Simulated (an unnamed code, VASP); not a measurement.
# Ga2O3 in two plane-wave programs

Aim: how closely do two programs agree when they are given the same cell, functional and k mesh? The cell is taken from a series of runs on this material, whose earlier steps may have relaxed, scaled, displaced or heated it; both programs get it as it stands.

Program: the unnamed code. Level of theory: plane waves, with VASP 6.6.1 beside it; PBE. Results are calculated unless marked as measured.

## Step 1: Set-up

The structure is monoclinic, space group C2/m (No. 12). The conventional cell has a = 12.580 Å, b = 3.128 Å, c = 5.972 Å, α = 90.00°, β = 103.83°, γ = 90.00°. Nearest to Ga lie 4 O at 1.88 to 1.92 Å. Ga has 6 O at 1.99 to 2.15 Å nearest. O has 3 Ga at 1.88 to 1.99 Å nearest. O has 4 Ga at 1.92 to 2.15 Å nearest. Nearest to O lie 3 Ga at 1.88 to 2.00 Å. Farther neighbours and most contacts between anions are not listed.

## Step 2: unnamed code: single point, PBE

The unnamed code runs on its PAW soft_1 files.

With cell and atoms fixed, the geometry can't cause a difference; cores, projectors, grids and the points listed under the comparison can.

input.yaml

```yaml
crystal:
  lattice:
    - [6.29021, -1.5641065, 0.0]
    - [6.29021, 1.5641065, 0.0]
    - [-1.4275685628, 0.0, 5.7989090001]
  atoms:
    - { symbol: Ga, position: [0.0896569586, 0.0896569586, 0.7951512165] }
    - { symbol: Ga, position: [0.9103430414, 0.9103430414, 0.2048487835] }
    - { symbol: Ga, position: [0.6578009817, 0.6578009817, 0.3145686163] }
    - { symbol: Ga, position: [0.3421990183, 0.3421990183, 0.6854313837] }
    - { symbol: O, position: [0.1597469846, 0.1597469846, 0.1104589262] }
    - { symbol: O, position: [0.8402530154, 0.8402530154, 0.8895410738] }
    - { symbol: O, position: [0.1745185352, 0.1745185352, 0.5670763865] }
    - { symbol: O, position: [0.8254814648, 0.8254814648, 0.4329236135] }
    - { symbol: O, position: [0.4948447229, 0.4948447229, 0.2578016994] }
    - { symbol: O, position: [0.5051552771, 0.5051552771, 0.7421983006] }
kpoints:
  mp_grid: { grid: [8, 8, 4] }
  band_path:
    path:
      - [0.0, 0.0, 0.0]
      - [-0.2663944, 0.2663944, 0.0]
      - [-0.7336056, -0.2663944, 0.0]
      - [-0.5, -0.5, 0.0]
      - [-0.5, -0.5, 0.5]
      - [-0.74186107, -0.25813893, 0.5]
      - [-0.25813893, 0.25813893, 0.5]
      - [0.0, 0.0, 0.5]
      - [-0.548372214, -0.451627786, 0.5]
    npoints: 1
hamiltonian:
  xc: pbe
  pseudopotentials: { kind: paw, paw: { folder: soft_1 } }
scf:
  occupations: { method: fermi_dirac, width: 0.02 }
  n_extra_bands: 7
output:
  eigenvalues: true
  forces: true
  stress: true
```

Command:

```sh
> dft run input.yaml --threads 2 --pin off --max-ram 73728MiB --backend cuda --events-out ev --progress --plain --runs-dir out --devices 1 --max-vram 13GiB
```

Numbers of over 12 decimals in the logs are rounded to 6 here.

Output:

```text
basis.fft_grid_basis auto: the FFT boxes are laid along the combinations [[1, -1, 0], [0, 1, 0], [0, 0, 1]] of the cell's own vectors, 3.128, 6.482 and 5.972 Å long. The dense box has 24×45×40 points. Along the cell's own vectors, as sized, it would have 45×45×40, 1.88 times as many. Of the 4 symmetry operations that the crystal satisfies within crystal.symmetry.tolerance (time reversal apart; of a slab, those that k [...]
scf.n_extra_bands = 7 over 44 filled bands (N_el = 88.0): the run solves 51 bands
GPUs: using 1 of 1 available (devices: 1).
Engine: dft, x86_64-unknown-linux-gnu
Pseudopotentials: kind: paw
Pseudopotential: Ga, paw, valence charge 13, recommended cutoff 420 eV (normal), soft_1/Ga.paw
Pseudopotential: O, paw, valence charge 6, recommended cutoff 420 eV (normal), soft_1/O.paw
Functional definition: PBE
  parameter kappa = 0.804
  parameter beta = 0.066725
  exchange = pbe_x(kappa = kappa, mu = beta*pi^2/3)
  correlation = pbe_c(beta = beta)
device memory: the entry about to start is reckoned to put 2.2 GiB on a device that reports 54.5 GiB free (of which the cap on the GPU budget leaves the run 13.0 GiB)
GPU FFT provider: cuFFT
GPU libraries: cuBLAS 13.8.2, cuFFT 12.4.0, cuSOLVER 12.3.4
Crystal: 10 atoms, lattice volume = 114.106 Å³
Basis set: ecut = 420 eV, 2231 PW (Γ), FFT grids on a1−a2, a2, a3, exchange–correlation on 48×90×80 points (8 copies of the dense FFT grid, shifted against one another)
Bands: 51, of which v1, the nominal top of the filled ones, is band 44 counted from 1 (43 counted from 0)
Symmetry: 4 space group operations
Space group: C2/m (ITA 12), of the structure as read, at distance tolerance 4.9e-5 Å
k-points: 78 of 256
Non-local potential: Ga, projectors of the file, l = 0: 2, l = 1: 2, l = 2: 3, l = 3: 1
Non-local potential: O, projectors of the file, l = 0: 2, l = 1: 2, l = 2: 1
PAW form: soft (Blöchl's): semilocal exchange-correlation on the pseudo side does not see the compensation charge
PAW one-centre angular grid: Ga, 590 points (default); XC on 64 Gauss nodes
PAW one-centre angular grid: O, 110 points (default); XC on 64 Gauss nodes
Initial density: superposition of atomic densities (chi_scale 0.1, normalization cell, long waves kept (reshape's long-wave potential 0.03 eV rms))
Initial wavefunctions: pseudopotential atomic-orbital guess
GPU buffer pool allocated for 43200 grid points (all kernels)
GPU transforms: local potential and band sums: pruned to the plane-wave sphere, on 24×45×40
Functional: x = pbe(κ = 0.804, μ = 0.219515), c = pbe(β = 0.066725)
SCF iter   1: F=—  HF=-18542.444326 eV  |F-HF|=—  |Δ(HF+E_count)|=         —  Δρ=1.15e-1  dr2=7.06e0  ethr=3.10e-3  ⟨swp⟩=5.6  Hψ=12748  notcnv=0
preconditioner: auto → Resta (q_TF=auto, 2.613 Å⁻¹)  ε∞=4.6  [insulator: Δε(μ)=2.199 eV  Ē_g=17.226 eV  σ=0.020 eV  W_gap=1.00  n_scr=42 (ndim 8)  ℏωp=32.6 eV  f_vac=0.000  D(μ)=0.00/eV (n_scr^D=0)  ε∞_Penn≈4.6]
SCF iter   2: F=—  HF=-18540.641480 eV  |F-HF|=—  |Δ(HF+E_count)|=    1.80e0  Δρ=5.21e-2  dr2=1.44e0  ethr=3.10e-3  ⟨swp⟩=2.0  Hψ=7933  notcnv=0  defer=185
SCF iter   3: F=—  HF=-18540.121645 eV  |F-HF|=—  |Δ(HF+E_count)|=   5.20e-1  Δρ=1.54e-2  dr2=2.11e-1  ethr=1.64e-3  ⟨swp⟩=3.0  Hψ=6147  notcnv=0  defer=185
SCF iter   4: F=—  HF=-18540.064215 eV  |F-HF|=—  |Δ(HF+E_count)|=   5.74e-2  Δρ=4.73e-3  dr2=2.14e-2  ethr=2.40e-4  ⟨swp⟩=2.0  Hψ=7120  notcnv=0  defer=185
SCF iter   5: F=—  HF=-18540.080398 eV  |F-HF|=—  |Δ(HF+E_count)|=   1.62e-2  Δρ=2.86e-3  dr2=6.70e-3  ethr=2.43e-5  ⟨swp⟩=2.0  Hψ=7482  notcnv=0  defer=187
SCF iter   6: F=—  HF=-18540.082703 eV  |F-HF|=—  |Δ(HF+E_count)|=   2.30e-3  Δρ=4.36e-4  dr2=1.93e-4  ethr=7.61e-6  ⟨swp⟩=2.1  Hψ=7248  notcnv=0  defer=189
SCF iter   7: F=—  HF=-18540.082748 eV  |F-HF|=—  |Δ(HF+E_count)|=   4.53e-5  Δρ=1.36e-4  dr2=1.78e-5  ethr=2.19e-7  ⟨swp⟩=2.0  Hψ=7372  notcnv=0  defer=190
SCF iter   8: F=—  HF=-18540.083263 eV  |F-HF|=—  |Δ(HF+E_count)|=   5.15e-4  Δρ=1.65e-4  dr2=2.49e-5  ethr=2.02e-8  ⟨swp⟩=2.0  Hψ=7338  notcnv=0  defer=190
SCF iter   9: F=—  HF=-18540.083258 eV  |F-HF|=—  |Δ(HF+E_count)|=   5.11e-6  Δρ=1.34e-5  dr2=2.15e-7  ethr=2.02e-8  ⟨swp⟩=2.1  Hψ=7216  notcnv=0  defer=190
SCF iter  10: F=-18540.083258 eV  HF=-18540.083258 eV  |F-HF|=2.38e-8  |Δ(HF+E_count)|=   2.86e-7  Δρ=4.41e-6  dr2=1.95e-8  ethr=1.14e-10  ⟨swp⟩=10.8  Hψ=17466  notcnv=0
SCF 1 converged in 10 iterations: F = -18540.083258 eV  dr2 = 1.95e-8
  greatest PAW one-centre occupation: 0.997 electrons in one spin orbital (limit 2), on the Ga atom at site 3 (counted from 0), in its partial waves of l = 2
device memory: the entry about to start is reckoned to put 1.4 GiB on a device that reports 45.7 GiB free (of which the cap on the GPU budget leaves the run 13.0 GiB)
NSCF: frozen V_eff on 9 k-points
SCF converged after 10 iterations
Free energy (F): -18540.083258 eV
Harris-Foulkes:  -18540.083258 eV  (|F-HF|=2.38e-8)
Internal energy: -18540.083258 eV  (E = F + TS)
E sigma→0 (E₀):  -18540.083258 eV
Fermi energy:    7.872383 eV
--- Per-component energies (eV) ---
  E_band       = -194.037242
  E_kinetic    = 1451.894338
  E_local      = -7329.222404  (includes V_loc(G=0)·N_el)
  E_nonlocal   = -34.116315
  E_hartree    = 4215.939739
  E_xc         = -673.487429
  E_vxc        = -761.245458  (∫ρ·V_xc dr)
  E_paw        = -8979.859356  (= ΣΔE_a)
  E_vpaw       = -1953.231475  (= ΣTr[D̂ρ^β])
  E_aug_tail   = 0.003877  (compensation charges beyond the density's cutoff)
  E_ewald      = -7191.235709
  E_smearing   = -0.000000  (= −TS)
  E_closure    = -0.000000  (closes the sum)
  Σ components = -18540.083258   (vs F -18540.083258, Δ=0.00e0)
--- Forces (eV/Å), atoms counted from 1 ---
  atom   1  Ga     0.00220836     0.00000000    -0.00049614
  atom   2  Ga    -0.00220836    -0.00000000     0.00049614
  atom   3  Ga     0.00088770     0.00000000    -0.00107610
  atom   4  Ga    -0.00088770    -0.00000000     0.00107610
  atom   5  O     -0.00069871    -0.00000000     0.00120623
  atom   6  O      0.00069871     0.00000000    -0.00120623
  atom   7  O     -0.00116741     0.00000000    -0.00075764
  atom   8  O      0.00116741    -0.00000000     0.00075764
  atom   9  O     -0.00002662     0.00000000     0.00098423
  atom  10  O      0.00002662    -0.00000000    -0.00098423
  max |Σ_I F_I| component: 0.00e0 eV/Å
--- Stress (GPa, compression-positive) ---
       -5.078369       0.000000       0.124201
        0.000000      -6.052741       0.000000
        0.124201       0.000000      -6.320200
  P = ⅓ Tr σ = -5.8171 GPa (-58.171 kbar)
--- Band table (eV; the first three rows and the last of 78) ---
  k-point 0: bands = [... 40 lower, 6.3735, 6.5740, 6.7108, 6.9632, 8.7076, 12.1344, 12.9360, 13.2766, ... 3 higher]
  k-point 1: bands = [... 40 lower, 6.3729, 6.3878, 6.6156, 6.7356, 9.6767, 12.2649, 12.6794, 13.4022, ... 3 higher]
  k-point 2: bands = [... 40 lower, 6.3973, 6.4286, 6.4902, 6.7065, 11.0450, 11.2736, 12.9329, 13.5357, ... 3 higher]
  k-point 77: bands = [... 40 lower, 6.3285, 6.4027, 6.4201, 6.9847, 11.4153, 11.7454, 12.4966, 12.7682, ... 3 higher]
```

Run time: 19 s. Hardware: 1 × NVIDIA H100 80GB HBM3 (shared by up to 6 runs) with 2 threads of AMD EPYC 7R13 (Zen 3), shared host; peak memory 1 GiB.

Reading the cycles: dr2 is the Hartree energy of the density residual (eV), the measure of convergence; HF is the Harris–Foulkes estimate of the energy, which meets the free energy F at convergence.

## Step 3: VASP: single point, PBE

The same cell, functional, mesh and smearing now go to VASP, with its own data sets.

Lines of VASP's logs that name or quote its potential files are left out.

INCAR

```
SYSTEM = Ga2O3
PREC = Accurate
ENCUT = 600
EDIFF = 1E-06
NELM = 120
ISMEAR = -1
SIGMA = 0.02
LREAL = .FALSE.
ALGO = Normal
GGA = PE
NBANDS = 54
LORBIT = 11
LWAVE = .FALSE.
LCHARG = .FALSE.
ISIF = 2
LASPH = .TRUE.
GGA_COMPAT = .FALSE.
EFERMI = MIDGAP
KPAR = 2
```

POSCAR

```
Ga2O3
1.0
    6.2902100000     -1.5641065000      0.0000000000
    6.2902100000      1.5641065000      0.0000000000
   -1.4275685628      0.0000000000      5.7989090001
Ga O
4 6
Direct
    0.0896569586      0.0896569586      0.7951512165
    0.9103430414      0.9103430414      0.2048487835
    0.6578009817      0.6578009817      0.3145686163
    0.3421990183      0.3421990183      0.6854313837
    0.1597469846      0.1597469846      0.1104589262
    0.8402530154      0.8402530154      0.8895410738
    0.1745185352      0.1745185352      0.5670763865
    0.8254814648      0.8254814648      0.4329236135
    0.4948447229      0.4948447229      0.2578016994
    0.5051552771      0.5051552771      0.7421983006
```

KPOINTS

```
Automatic mesh
0
Gamma
8 8 4
0 0 0
```

Potentials, in the order of the species: Ga_d and O (PBE family, release 64).

Command:

```sh
> mpirun -np 2 vasp_std
```

Output:

```text
[banner, memory and clock lines left out]
running    2 mpi-ranks, on    1 nodes
 distrk:  each k-point on    1 cores,    2 groups
 distr:  one band on    1 cores,    1 groups

 POSCAR found type information on POSCAR GaO
 POSCAR found :  2 types and      10 ions
 LDA part: xc-table for (Slater+PW92), standard interpolation
 POSCAR, INCAR and KPOINTS ok, starting setup
 FFT: planning ... GRIDC
 FFT: planning ... GRID_SOFT
 FFT: planning ... GRID
 WAVECAR not read
 entering main loop
       N       E                     dE             d eps       ncg     rms          rms(c)
DAV:   1     0.127992590922E+04    0.12799E+04   -0.43843E+04  9818   0.318E+03
DAV:   2     0.225877271123E+03   -0.10540E+04   -0.99636E+03  8616   0.868E+02
DAV:   3    -0.443397542809E+02   -0.27022E+03   -0.26135E+03  9922   0.275E+02
DAV:   4    -0.678739290926E+02   -0.23534E+02   -0.23258E+02 10412   0.861E+01
DAV:   5    -0.687572535636E+02   -0.88332E+00   -0.88090E+00 10966   0.170E+01    0.175E+01
DAV:   6    -0.595799167686E+02    0.91773E+01   -0.34366E+01 15334   0.595E+01    0.526E+00
DAV:   7    -0.596880962388E+02   -0.10818E+00   -0.29544E+00  9358   0.101E+01    0.351E+00
DAV:   8    -0.596539268782E+02    0.34169E-01   -0.56383E-01 11614   0.596E+00    0.118E+00
DAV:   9    -0.596258526738E+02    0.28074E-01   -0.12011E-01 12424   0.451E+00    0.283E-01
DAV:  10    -0.596270334444E+02   -0.11808E-02   -0.21129E-02 11028   0.127E+00    0.160E-01
DAV:  11    -0.596275493272E+02   -0.51588E-03   -0.29043E-03 10072   0.806E-01    0.930E-02
DAV:  12    -0.596276041138E+02   -0.54787E-04   -0.10181E-03 11556   0.502E-01    0.210E-02
DAV:  13    -0.596276225336E+02   -0.18420E-04   -0.22726E-04 12422   0.109E-01    0.812E-03
DAV:  14    -0.596276268558E+02   -0.43222E-05   -0.23937E-05  8468   0.738E-02    0.921E-03
DAV:  15    -0.596276259870E+02    0.86874E-06   -0.67726E-06 10676   0.253E-02
   1 F= -.59627626E+02 E0= -.59627626E+02  d E =-.228865E-20
```

Parts of OUTCAR (step 3):

```text
ion  position               nearest neighbor table
   1  0.090  0.090  0.795-  10 1.88  10 1.88   5 1.88   7 1.92
   2  0.910  0.910  0.205-   9 1.88   9 1.88   6 1.88   8 1.92
   3  0.658  0.658  0.315-   5 1.99   5 1.99   9 2.00   8 2.06   7 2.15   7 2.15
   4  0.342  0.342  0.685-   6 1.99   6 1.99  10 2.00   7 2.06   8 2.15   8 2.15
   5  0.160  0.160  0.110-   1 1.88   3 1.99   3 1.99
   6  0.840  0.840  0.890-   2 1.88   4 1.99   4 1.99
   7  0.175  0.175  0.567-   1 1.92   4 2.06   3 2.15   3 2.15
   8  0.825  0.825  0.433-   2 1.92   3 2.06   4 2.15   4 2.15
   9  0.495  0.495  0.258-   2 1.88   2 1.88   3 2.00
  10  0.505  0.505  0.742-   1 1.88   1 1.88   4 2.00

  LATTYP: Found a base centered monoclinic cell.
 ALAT       =    12.5804200000
 B/A-ratio  =     0.2486572785
 C/A-ratio  =     0.4747093499
 COS(beta)  =    -0.2390419096

 Subroutine GETGRP returns: Found  4 space group operations
 (whereof  4 operations were pure point group operations)

The static configuration has the point symmetry C_2h.

 Found     78 irreducible k-points:

   k-points           NKPTS =     78   k-points in BZ     NKDIM =     78   number of bands    NBANDS=     54

   dimension x,y,z NGX =    54 NGY =   54 NGZ =   48
   dimension x,y,z NGXF=   108 NGYF=  108 NGZF=   96

   ENCUT  =  600.0 eV  44.10 Ry    6.64 a.u.  12.95 12.95 11.93*2*pi/ulx,y,z

   NELECT =      88.0000    total number of electrons

 k-points in reciprocal lattice and weights: Automatic mesh
   0.00000000  0.00000000  0.00000000       0.004
   0.12500000  0.00000000 -0.00000000       0.016
   0.25000000  0.00000000 -0.00000000       0.016
   0.37500000  0.00000000 -0.00000000       0.016
   0.50000000  0.00000000 -0.00000000       0.008
   0.12500000  0.12500000 -0.00000000       0.008
   0.25000000  0.12500000 -0.00000000       0.016
   0.37500000  0.12500000 -0.00000000       0.016
   0.50000000  0.12500000 -0.00000000       0.016
[...]
-0.37500000  0.37500000  0.50000000       0.008
   0.50000000  0.50000000  0.50000000       0.004

 average (electrostatic) potential at core
       1 -65.3431       2 -65.3431       3 -65.3082       4 -65.3082       5 -70.5154
       6 -70.5154       7 -70.8883       8 -70.8883       9 -70.7467      10 -70.7467

 E-fermi :   3.9071

 k-point     1 :       0.0000    0.0000    0.0000
  band No.  band energies     occupation
    ...
     40       2.3551      2.00000
     41       2.4367      2.00000
     42       2.6432      2.00000
     43       2.7824      2.00000
     44       3.0327      2.00000
     45       4.7573      0.00000
     46       8.1792      0.00000
     47       8.9849      0.00000
     48       9.3241      0.00000
     49      10.3843      0.00000
    ...

 k-point     2 :       0.1250    0.0000   -0.0000
  band No.  band energies     occupation
    ...
     40       2.0119      2.00000
     41       2.2188      2.00000
     42       2.5871      2.00000
     43       2.7183      2.00000
     44       3.0300      2.00000
     45       5.6350      0.00000
     46       8.4396      0.00000
     47       9.1579      0.00000
     48       9.7963      0.00000
     49      10.8374      0.00000
    ...

 k-point     3 :       0.2500    0.0000   -0.0000
  band No.  band energies     occupation
    ...
     40       1.9144      2.00000
     41       2.0799      2.00000
     42       2.4324      2.00000
     43       2.5947      2.00000
     44       3.0142      2.00000
     45       7.0883      0.00000
     46       8.7839      0.00000
     47       9.1365      0.00000
     48      10.3096      0.00000
     49      11.1152      0.00000
    ...

  Total       -3.4379837     -4.0300559     -4.3092747      0.0000000      0.0000000      0.1093819
  in kB      -48.2732614    -56.5866383    -60.5071933      0.0000000      0.0000000      1.5358489
  external PRESSURE =     -55.1223643 kB  Pullay stress =       0.0000000 kB

  energy-cutoff  :      600.00
  volume of cell :      114.11
      direct lattice vectors                 reciprocal lattice vectors
     6.290210000 -1.564106500  0.000000000     0.079488602 -0.319671327  0.019568410
     6.290210000  1.564106500  0.000000000     0.079488602  0.319671327  0.019568410
    -1.427568563  0.000000000  5.798909000     0.000000000  0.000000000  0.172446231

 POSITION                                       TOTAL-FORCE (eV/Angst)
 -----------------------------------------------------------------------------------
     -0.00721      0.00000      4.61101         0.008100      0.000000      0.001911
     11.16006      0.00000      1.18790        -0.008100      0.000000     -0.001911
      7.82634      0.00000      1.82415        -0.008838      0.000000      0.001142
      3.32651      0.00000      3.97475         0.008838      0.000000     -0.001142
      1.85200      0.00000      0.64054         0.017485      0.000000     -0.006941
      9.30085      0.00000      5.15837        -0.017485      0.000000      0.006941
      1.38598      0.00000      3.28842        -0.008459      0.000000     -0.007554
      9.76688      0.00000      2.51048         0.008459      0.000000      0.007554
      5.85732      0.00000      1.49497         0.010350      0.000000      0.008291
      5.29553      0.00000      4.30394        -0.010350      0.000000     -0.008291
 -----------------------------------------------------------------------------------
    total drift:                                0.000000     -0.000000      0.000000

  FREE ENERGIE OF THE ION-ELECTRON SYSTEM (eV)
  ---------------------------------------------------
  free  energy   TOTEN  =       -59.6276259870 eV

  energy  without entropy=      -59.6276259870  energy(sigma->0) =      -59.62762599

 total charge
# of ion       s       p       d       tot
------------------------------------------
    1        0.719   0.785  10.222  11.725
    2        0.719   0.785  10.222  11.725
    3        0.649   0.643  10.189  11.481
    4        0.649   0.643  10.189  11.481
    5        1.549   3.476   0.000   5.025
    6        1.549   3.476   0.000   5.025
    7        1.555   3.454   0.000   5.009
    8        1.555   3.454   0.000   5.009
    9        1.547   3.505   0.000   5.052
   10        1.547   3.505   0.000   5.052
--------------------------------------------------
tot         12.038  23.725  40.822  76.584

[... 3 further parts left out ...]
```

The run ends at a pressure of -5.51 GPa, with forces up to 0.019 eV/Å.

## Step 4: Differences

Known differences besides the potentials themselves: the cutoff is 420 eV in the unnamed code and 600 eV in VASP. Total energies have different zeros and are not compared.

Compared:

```tsv
quantity	unnamed code	VASP	difference
pressure (GPa)	-5.82	-5.51	-0.30
gap on the k mesh (eV)	1.721	1.700	+0.021
```

The largest component of a force difference here is 18 meV/Å. A gap on the mesh is an upper bound, since the band edges may lie between its points.

## Step 5: Outcome

```json
{"difference in gap on the k mesh (single point, PBE)": "0.021 eV", "r.m.s. force difference (single point, PBE)": "7.3 meV/Å"}
```

In words: The r.m.s. force difference is 7.3 meV/Å (single point, PBE), within the 12 meV/Å picked in this series as the mark of a large difference. VASP runs on this material, other cells and data sets included, that failed, so that no pair exists: relaxation of the atoms, PBE (timeout). 1 further pair of this series is not shown here. Such differences can come from data sets, numerical settings and the points named under the comparisons, not from the functional's error against experiment.

[Lines on the potential files, build, host, timing and source positions are cut from VASP's logs without a mark.]

[Logs are printed without paths, hosts, clocks, repeated set-up lines and the standing remarks that a program may print on its own settings, such as how far it seeks lower states.]

[Hosts, paths, dates, database ids (printed as entryN), source tags and the programs' standing remarks are cut or masked in the printed files.]

[VASP runs that did not converge can be left out without a line of their own.]
